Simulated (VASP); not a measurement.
# SrCa (P-6m2) in VASP: single point with PBEsol

Aim: the single point of SrCa with PBEsol.

Program: VASP 6.6.1. These are calculated values, not measurements. Logs are shortened: lines on timing, memory, paths and dates and some standing lists are left out, and cuts for length are marked.

**1. The cell of the first run**

Symmetry: P-6m2, No. 187, hexagonal system. The conventional cell has a = 4.128 Å, b = 4.128 Å, c = 6.789 Å, α = 90.00°, β = 90.00°, γ = 120.00°. Within 5.4 Å of Sr (site symmetry -6m2) lie 6 Sr at 4.13 Å and 6 Ca at 4.15 Å. Ca (site symmetry -6m2) has 6 Ca at 4.13 Å and 6 Sr at 4.15 Å within 5.4 Å.

**2. Single point, PBEsol**

Input file INCAR:

```
PREC = Accurate
ENCUT = 520
EDIFF = 1E-6
ISMEAR = 0
SIGMA = 0.1
LREAL = Auto
LASPH = T
NELM = 100
ALGO = Normal
ISIF = 2
LWAVE = F
LCHARG = F
GGA = PS
ISYM = 0
NBANDS = 105
```

Input file KPOINTS:

```
Automatic mesh
0
Gamma
  2 2 2
  0.5 0.5 0.5
```

Input file POSCAR:

```
SrCa
1.0
   -6.1925066161     -3.5752453618     -6.7887450800
   -0.0000000001      7.1504907236     -6.7887450800
    6.1925066162     -3.5752453618     -6.7887450800
Sr Ca
9 9
Direct
    0.2777777778      0.9444444444      0.2777777778
    0.2777777778      0.2777777778      0.9444444444
    0.9444444444      0.9444444444      0.6111111111
    0.2777777778      0.6111111111      0.6111111111
    0.9444444444      0.2777777778      0.2777777778
    0.6111111111      0.9444444444      0.9444444444
    0.9444444444      0.6111111111      0.9444444444
    0.6111111111      0.2777777778      0.6111111111
    0.6111111111      0.6111111111      0.2777777778
    0.3333333333      0.3333333333      0.3333333333
    0.3333333333      0.6666666667      0.0000000000
    1.0000000000      0.3333333333      0.6666666667
    0.3333333333      0.0000000000      0.6666666667
    1.0000000000      0.6666666667      0.3333333333
    0.6666666667      0.3333333333      0.0000000000
    1.0000000000      0.0000000000      0.0000000000
    0.6666666667      0.6666666667      0.6666666667
    0.6666666667      0.0000000000      0.3333333333
```

Potentials or basis: VASP PAW PBE potentials, release 64 (Sr_sv, Ca_sv).

On the command line:

```
$ cat potpaw_PBE.64/Sr_sv/POTCAR potpaw_PBE.64/Ca_sv/POTCAR > POTCAR
$ mpirun -np 1 vasp_std > vasp.out
```

OUTCAR:

```text
PREC = Accurate
   ENCUT = 520
   EDIFF = 1E-6
   ISMEAR = 0
   LREAL = Auto
   LASPH = T
   NELM = 100
   ISIF = 2
   GGA = PS
   ISYM = 0

 ion  position               nearest neighbor table
   1  0.278  0.944  0.278-   9 4.13   4 4.13   6 4.13   3 4.13   5 4.13   2 4.13  11 4.15  14 4.15
                            10 4.15  18 4.15  13 4.15  16 4.15
   2  0.278  0.278  0.944-   8 4.13   4 4.13   7 4.13   6 4.13   5 4.13   1 4.13  13 4.15  12 4.15
                            10 4.15  15 4.15  11 4.15  16 4.15
   3  0.944  0.944  0.611-   6 4.13   7 4.13   4 4.13   8 4.13   1 4.13   5 4.13  17 4.15  14 4.15
                            18 4.15  13 4.15  12 4.15  16 4.15
   4  0.278  0.611  0.611-   8 4.13   9 4.13   2 4.13   1 4.13   3 4.13   7 4.13  13 4.15  11 4.15
                            14 4.15  12 4.15  17 4.15  10 4.15
   5  0.944  0.278  0.278-   9 4.13   8 4.13   3 4.13   7 4.13   1 4.13   2 4.13  15 4.15  18 4.15
                            10 4.15  14 4.15  12 4.15  16 4.15
   6  0.611  0.944  0.944-   7 4.13   3 4.13   2 4.13   1 4.13   8 4.13   9 4.13  17 4.15  13 4.15
                            11 4.15  16 4.15  15 4.15  18 4.15
   7  0.944  0.611  0.944-   6 4.13   3 4.13   2 4.13   4 4.13   9 4.13   5 4.13  17 4.15  12 4.15
                            15 4.15  11 4.15  16 4.15  14 4.15
   8  0.611  0.278  0.611-   4 4.13   2 4.13   5 4.13   9 4.13   3 4.13   6 4.13  12 4.15  15 4.15
                            18 4.15  13 4.15  17 4.15  10 4.15
   9  0.611  0.611  0.278-   1 4.13   5 4.13   4 4.13   8 4.13   7 4.13   6 4.13  14 4.15  18 4.15
                            15 4.15  11 4.15  10 4.15  17 4.15
  10  0.333  0.333  0.333-   5 4.15   1 4.15   2 4.15   4 4.15   8 4.15   9 4.15
  11  0.333  0.667  0.000-   6 4.15   1 4.15   2 4.15   4 4.15   9 4.15   7 4.15
  12  0.000  0.333  0.667-   7 4.15   2 4.15   8 4.15   5 4.15   4 4.15   3 4.15
  13  0.333  0.000  0.667-   6 4.15   2 4.15   4 4.15   1 4.15   8 4.15   3 4.15
  14  0.000  0.667  0.333-   3 4.15   1 4.15   9 4.15   5 4.15   4 4.15   7 4.15
  15  0.667  0.333  0.000-   7 4.15   5 4.15   2 4.15   8 4.15   9 4.15   6 4.15
  16  0.000  0.000  0.000-   5 4.15   1 4.15   2 4.15   6 4.15   7 4.15   3 4.15
  17  0.667  0.667  0.667-   6 4.15   7 4.15   3 4.15   4 4.15   8 4.15   9 4.15
  18  0.667  0.000  0.333-   3 4.15   5 4.15   1 4.15   9 4.15   8 4.15   6 4.15

IMPORTANT INFORMATION: All symmetrisations will be switched off!
NOSYMM: (Re-)initialisation of all symmetry stuff for point group C_1.

----------------------------------------------------------------------------------------

                                     Primitive cell

  volume of cell :     901.8059

  direct lattice vectors                    reciprocal lattice vectors
    -6.192506616 -3.575245362 -6.788745080    -0.080742748 -0.046616847 -0.049100876
    -0.000000000  7.150490724 -6.788745080     0.000000000  0.093233694 -0.049100876
     6.192506616 -3.575245362 -6.788745080     0.080742748 -0.046616847 -0.049100876

  length of vectors
     9.859846720  9.859846720  9.859846720     0.105372757  0.105372757  0.105372757

  position of ions in fractional coordinates (direct lattice)
     0.277777778  0.944444444  0.277777778
     0.277777778  0.277777778  0.944444444
     0.944444444  0.944444444  0.611111111
     0.277777778  0.611111111  0.611111111
     0.944444444  0.277777778  0.277777778
     0.611111111  0.944444444  0.944444444
[... 10 lines left out ...]
     0.666666667  0.666666667  0.666666667
     0.666666667  0.000000000  0.333333333

  ion indices of the primitive-cell ions
   primitive index   ion index
                 1           1
                 2           2
                 3           3
                 4           4
                 5           5
                 6           6
[... 10 lines left out ...]
                17          17
                18          18

----------------------------------------------------------------------------------------

 KPOINTS: Automatic mesh

Automatic generation of k-mesh.
 Grid dimensions read from file:
 generate k-points for:    2    2    2

 Generating k-lattice:

  Cartesian coordinates                     Fractional coordinates (reciprocal lattice)
    -0.040371374 -0.023308424 -0.024550438     0.500000000  0.000000000 -0.000000000
     0.000000000  0.046616847 -0.024550438     0.000000000  0.500000000  0.000000000
     0.040371374 -0.023308424 -0.024550438     0.000000000  0.000000000  0.500000000

  Length of vectors
     0.052686378  0.052686378  0.052686378

  Shift w.r.t. Gamma in fractional coordinates (k-lattice)
     0.500000000  0.500000000  0.500000000

 Subroutine IBZKPT returns following result:
 ===========================================

 Found      4 irreducible k-points:

 Following reciprocal coordinates:
            Coordinates               Weight
  0.250000  0.250000  0.250000      2.000000
 -0.250000  0.250000  0.250000      2.000000
  0.250000 -0.250000  0.250000      2.000000
  0.250000  0.250000 -0.250000      2.000000
   k-points           NKPTS =      4   k-points in BZ     NKDIM =      4   number of bands    NBANDS=    105
   number of dos      NEDOS =    301   number of ions     NIONS =     18
   total plane-waves  NPLWV = 512000
   dimension x,y,z NGX =    80 NGY =   80 NGZ =   80
   dimension x,y,z NGXF=   160 NGYF=  160 NGZF=  160
   ions per type =               9   9
   NGX,Y,Z   is equivalent  to a cutoff of  13.49, 13.49, 13.49 a.u.
   NGXF,Y,Z  is equivalent  to a cutoff of  26.98, 26.98, 26.98 a.u.
 SYSTEM =  unknown system
   PREC   = accura    normal or accurate (medium, high low for compatibility)
   ISTART =      0    job   : 0-new  1-cont  2-samecut
   ICHARG =      2    charge: 1-file 2-atom 10-const
   ISPIN  =      1    spin polarized calculation?
   LNONCOLLINEAR =      F non collinear calculations
   LSORBIT =      F    spin-orbit coupling
   LASPH  =      T    aspherical Exc in radial PAW
   ENCUT  =  520.0 eV  38.22 Ry    6.18 a.u.  18.33 18.33 18.33*2*pi/ulx,y,z
   NELM   =    100;   NELMIN=  2; NELMDL= -5     # of ELM steps
   EDIFF  = 0.1E-05   stopping-criterion for ELM
   LREAL  =      T    real-space projection
   EDIFFG = 0.1E-04   stopping-criterion for IOM
   NSW    =      0    number of steps for IOM
   IBRION =     -1    ionic relax: 0-MD 1-quasi-New 2-CG
   NFREE  =      0    steps in history (QN), initial steepest desc. (CG)
   ISIF   =      2    stress and relaxation
   ISYM   =      0    0-nonsym 1-usesym 2-fastsym
   POTIM  = 0.5000    time-step for ionic-motion
   TEBEG  =    0.0;   TEEND  =   0.0 temperature during run
   PSTRESS=    0.0 pullay stress
   NELECT =     180.0000    total number of electrons
   NUPDOWN=      -1.0000    fix difference up-down
   EMIN   =  10.00;   EMAX   =-10.00  energy-range for DOS
   EFERMI =   0.00;   METHOD = LEGACY
   ISMEAR =     0;   SIGMA  =   0.10  broadening in eV -4-tet -1-fermi 0-gaus
   EFERMI_NEDOS =   21; number of points for ismear=-14 and -15
   IALGO  =     38    algorithm
   IMIX   =      4    mixing-type and parameters
     AMIX     =   0.40;   BMIX     =  1.00
     AMIX_MAG =   1.60;   BMIX_MAG =  1.00
  volume/ion in A,a.u.               =      50.10       338.09
  Fermi-wavevector in a.u.,A,eV,Ry     =   0.956742  1.807979 12.454153  0.915354
  Thomas-Fermi vector in A             =   2.085697
   LORBIT       =      0    0 simple, 1 ext, 2 COOP (PROOUT), +10 PAW based schemes
   GGA     = PS    functional components
   LHFCALC =     F    Hartree Fock is set to
   AEXX    =    0.0000 exact exchange contribution
   IVDW    =     0    specifies the selected vdW correction
   LEPSILON=     F    determine dielectric tensor
   LRPA    =     F    only Hartree local field effects (RPA)
 non-spin polarized calculation
 Gauss-broadening in eV      SIGMA  =   0.10
  energy-cutoff  :      520.00
  volume of cell :      901.81
 maximum number of plane-waves:     24279
 NGX is ok and might be reduce to    80
   NGX = 37   NGY = 37   NGZ = 37

 number of electron     180.0000003 magnetization

 Free energy of the ion-electron system (eV)
  ---------------------------------------------------
  ext. energy  EPLUGINS =         0.00000000
  ---------------------------------------------------
  free energy    TOTEN  =       -35.06024740 eV

  energy without entropy =      -34.89587495  energy(sigma->0) =      -34.97806117

 E-fermi :   1.5698     XC(G=0):  -7.5071

 val. band max:        1.5462298236   @ k =   0.2500   0.2500  -0.2500
 cond. band min:       1.6123991236   @ k =  -0.2500   0.2500   0.2500
 fundamental gap:      0.0661693000
 Fermi energy:         1.5698323569

 k-point     1 :       0.2500    0.2500    0.2500
  band No.  band energies     occupation
      1     -40.6457      2.00000
      2     -40.6426      2.00000
      3     -40.6426      2.00000
      4     -40.6426      2.00000
      5     -40.6426      2.00000
      6     -40.6426      2.00000
[... 94 lines left out ...]
    101       2.1119      0.00000
    102       2.2352      0.00000

 k-point     2 :      -0.2500    0.2500    0.2500
  band No.  band energies     occupation
      1     -40.6447      2.00000
      2     -40.6447      2.00000
      3     -40.6431      2.00000
      4     -40.6431      2.00000
      5     -40.6416      2.00000
      6     -40.6416      2.00000
[... 94 lines left out ...]
    101       2.0728      0.00000
    102       2.1186      0.00000

 k-point     3 :       0.2500   -0.2500    0.2500
  band No.  band energies     occupation
      1     -40.6447      2.00000
      2     -40.6447      2.00000
      3     -40.6431      2.00000
      4     -40.6431      2.00000
      5     -40.6416      2.00000
      6     -40.6416      2.00000
[... 94 lines left out ...]
    101       2.0728      0.00000
    102       2.1186      0.00000

 k-point     4 :       0.2500    0.2500   -0.2500
  band No.  band energies     occupation
      1     -40.6447      2.00000
      2     -40.6447      2.00000
      3     -40.6431      2.00000
      4     -40.6431      2.00000
      5     -40.6416      2.00000
      6     -40.6416      2.00000
[... 94 lines left out ...]
    101       2.0728      0.00000
    102       2.1186      0.00000
 [bands above 102 left out]

------------------------ aborting loop because EDIFF is reached ----------------------------------------

  FORCE on cell =-STRESS in cart. coord.  units (eV):
  Direction    XX          YY          ZZ          XY          YZ          ZX
  --------------------------------------------------------------------------------------
  -------------------------------------------------------------------------------------
  Total       -3.8240568     -3.8240797     -7.7281018      0.0000132      0.0000065      0.0000036
  in kB       -6.7939421     -6.7939827    -13.7299937      0.0000234      0.0000116      0.0000064
  external PRESSURE =      -9.1059728 kB  Pullay stress =       0.0000000 kB

 VOLUME and BASIS-vectors are now :
 -----------------------------------------------------------------------------
  energy-cutoff  :      520.00
  volume of cell :      901.81
      direct lattice vectors                 reciprocal lattice vectors
    -6.192506616 -3.575245362 -6.788745080    -0.080742748 -0.046616847 -0.049100876
    -0.000000000  7.150490724 -6.788745080     0.000000000  0.093233694 -0.049100876
     6.192506616 -3.575245362 -6.788745080     0.080742748 -0.046616847 -0.049100876

 POSITION                                       TOTAL-FORCE (eV/Angst)
 -----------------------------------------------------------------------------------
     -0.00000      4.76699    -10.18312        -0.000017      0.000035     -0.000241
      4.12834     -2.38350    -10.18312         0.000048     -0.000038     -0.000248
     -2.06417      1.19175    -16.97186        -0.000068      0.000061      0.000650
      2.06417      1.19175    -10.18312        -0.000597     -0.000331      0.000409
     -4.12834     -2.38350    -10.18312        -0.000034      0.000005     -0.000231
      2.06417      1.19175    -16.97186         0.000107      0.000039      0.000643
[... 10 lines left out ...]
      0.00000      0.00000    -13.57749        -0.000024     -0.000011     -0.000161
     -2.06417     -3.57525     -6.78875         0.000199      0.000028     -0.000274
 -----------------------------------------------------------------------------------
    total drift:                               -0.000012     -0.000018     -0.000727

  FREE ENERGIE OF THE ION-ELECTRON SYSTEM (eV)
  ---------------------------------------------------
  free  energy   TOTEN  =       -35.0602474030 eV

  energy  without entropy=      -34.8958749466  energy(sigma->0) =      -34.97806117
```

It took 9.9 min on 1 thread of AMD EPYC 7R13 (Zen 3), shared host; peak memory 1 GiB.

What came out:

| Item | Value |
| --- | --- |
| Free energy | -35.0602 eV |
| Pressure | -0.9 GPa |
| Band gap on the k mesh | zero (bands 90 and 91 overlap by 0.05 eV) |

Caveat: the PAW data sets were made with another functional, which shifts forces and pressure a little.
